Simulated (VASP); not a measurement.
The system is GaP, space group I-4m2.

Symmetry: I-4m2, No. 119, tetragonal system. Conventional cell: a = 3.854 Å, b = 3.854 Å, c = 5.423 Å, α = 90.00°, β = 90.00°, γ = 90.00°. Nearest to Ga lie 4 P at 2.36 Å. Nearest to P lie 4 Ga at 2.36 Å. Farther neighbours are not listed.

```
Ga P
1.0
     0.00000    2.72525    2.72525
     2.71162    0.00000    2.72525
     2.71162    2.72525    0.00000
Ga P
1 1
Cartesian
  0.0000 0.0000 0.0000
  4.0674 4.0879 4.0879
```

Method: LDA; plane waves and PAW (Ga_d, P) (VASP 6.6.1). Run with PAW datasets (Ga_d, P), PAW release LDA 64, 8×8×8 k-mesh, points per path segment 16, strain along x -0.5 %, ENCUT 400 eV, ISMEAR 0, SIGMA 0.02 eV. Where a small direct gap sets a mass, a semilocal functional that makes the gap too small makes the mass too light; phonons, excitons and temperature are left out.

**Question.** Give the electronic bands at this level of theory.

The 18 valence electrons fill 9 bands exactly, which allows a gap. On this path the gap is indirect, 1.38 eV, with the valence top at Γ and the conduction bottom between Γ and Z. The least direct gap is 1.66 eV.

The electronic bands at the labelled points (eV, zero at the valence-band top; v1 is the highest filled band, c1 the lowest empty one):

```csv
point,v3,v2,v1,c1,c2,c3,c4
Γ,-0.03,-0.03,0.00,1.66,3.76,3.78,3.78
0.47 of the way,-3.47,-1.60,-1.59,2.15,3.69,6.34,6.41
X,-6.89,-2.73,-2.73,1.48,1.68,10.47,10.47
0.47 of the way,-6.80,-3.19,-3.13,2.50,2.70,8.50,8.60
Y,-6.67,-3.66,-3.52,4.56,4.76,5.95,5.98
0.53 of the way,-6.66,-3.93,-2.84,2.85,4.66,7.00,7.35
S,-6.66,-4.03,-2.34,1.98,4.60,8.16,8.18
0.47 of the way,-4.59,-2.73,-0.82,3.16,5.05,5.06,5.73
Γ,-0.03,-0.03,0.00,1.66,3.76,3.78,3.78
0.47 of the way,-3.45,-1.62,-1.62,2.11,3.69,6.38,6.38
Z,-6.86,-2.77,-2.77,1.44,1.63,10.47,10.47
0.47 of the way,-6.82,-3.27,-2.67,1.63,2.44,9.51,9.68
S1,-6.66,-4.03,-2.34,1.98,4.60,8.16,8.18
0.53 of the way,-6.59,-2.88,-1.63,2.62,4.67,5.71,7.76
N,-6.76,-1.18,-1.13,1.51,4.59,4.63,8.04
0.47 of the way,-6.56,-3.15,-1.88,3.26,4.15,6.22,7.83
P,-6.68,-3.66,-3.52,4.61,4.82,6.02,6.04
0.47 of the way,-6.67,-4.04,-2.31,2.06,4.72,8.06,8.16
Y1,-6.67,-3.66,-3.52,4.56,4.76,5.95,5.98
0.53 of the way,-6.78,-3.21,-3.14,2.43,2.62,8.60,8.70
Z,-6.86,-2.77,-2.77,1.44,1.63,10.47,10.47
jump to X,-6.89,-2.73,-2.73,1.48,1.68,10.47,10.47
0.53 of the way,-6.78,-3.28,-3.21,2.77,2.97,8.23,8.32
P,-6.68,-3.66,-3.52,4.61,4.82,6.02,6.04
```

Of the projections kept (Ga, P), the largest for each band there; the rest of the weight can lie on other orbitals:

```csv
point,v3,v2,v1,c1,c2,c3,c4
Γ,P 0.71,P 0.71,P 0.72,Ga 0.50,Ga 0.92,Ga 0.92,Ga 0.92
X,Ga 0.76,P 0.59,P 0.58,Ga 0.72,Ga 0.74,Ga 0.63,Ga 0.64
Y,Ga 0.78,P 0.60,P 0.52,P 0.66,P 0.52,Ga 0.77,Ga 0.96
S,Ga 0.75,P 0.56,P 0.59,Ga 0.72,Ga 0.51,Ga 0.56,Ga 0.64
Γ,P 0.71,P 0.71,P 0.72,Ga 0.50,Ga 0.92,Ga 0.92,Ga 0.92
Z,Ga 0.76,P 0.58,P 0.58,Ga 0.72,Ga 0.74,Ga 0.63,Ga 0.63
```

The electronic bands as a text plot (rows in eV, shown from -6.9 to 7.3 only; labels by their first letter):

```
    7.0 |          + +  +          +       +         + +
    6.4 |   +        +   +                 +     + ++   +       +
    5.8 |           +   ++++      +             + ++     +
    5.3 |  +           +  + +             +++
    4.7 | +         +++    + +   +          ++++  ++++++++      +
    4.1 |+         +        +++++ +      +      +++ +   +       +
    3.5 |++++      + +         +++ +             +        +    +
    2.9 | ++ +    +      ++++    +  +   +       +    +     +   +
    2.3 |   + +   +   +++    ++ + +  +    +++  +      ++   +  +
    1.7 |+   +++++             +   ++ ++++   ++             ++
    1.1 |                            +
    0.5 |
   -0.1 |*                  *****
   -0.7 | *                * ** **
   -1.3 | **             ** **    *         ****
   -1.9 |   **          *        * *       * * ***
   -2.4 |  *  ***     **   *        **  *** *         **     *
   -3.0 |        **  *    * *     *   **        * * **  *  *****
   -3.6 |   *      ***   *              *  *     ****   ***    **
   -4.2 |             ***  *       *     **          ***
   -4.8 |    *            *         *
   -5.4 |     *
   -6.0 |                *           *
   -6.6 |      **********             ***************************
         Γ      X   Y  S       Γ       Z S    N    P     Y  Z|X P
```

Measured cost of this study's runs, whether or not they are used above (VASP, GaP, 2 atoms, cutoff 400 eV), all on 4 MPI ranks of Intel Xeon Platinum 8488C (Sapphire Rapids), shared host:

| run | level | k-mesh | runs | wall time |
| --- | --- | --- | --- | --- |
| relaxation of atoms | LDA | 8×8×8 | 5 | 3.8 to 8.4 s each |
| SCF and bands | LDA | 12×12×12 | 1 | 21 s |
| SCF and bands | LDA | 8×8×8 | 6 | 6 to 21 s each |
| SCF and bands | LDA, spin-orbit | 8×8×8 | 2 | 39 to 61 s each |
| DFPT phonons and dielectric response | LDA | 12×12×12 | 1 | 3.8 min |
| SCF | PBE | 4×4×4 | 1 | 4.8 s |
| SCF and bands | HSE06 | 4×4×4 | 1 | 1.9 min |

[Lines on the potential files, build, host, timing and source positions are cut from VASP's logs without a mark.]

[Logs are printed without paths, hosts, clocks, repeated set-up lines and the standing remarks that a program may print on its own settings, such as how far it seeks lower states.]

[Hosts, paths, dates, database ids (printed as entryN), source tags and the programs' standing remarks are cut or masked in the printed files.]

[In band tables of VASP the shares of atoms and orbitals are scaled to a sum of 1 inside the atoms' spheres.]
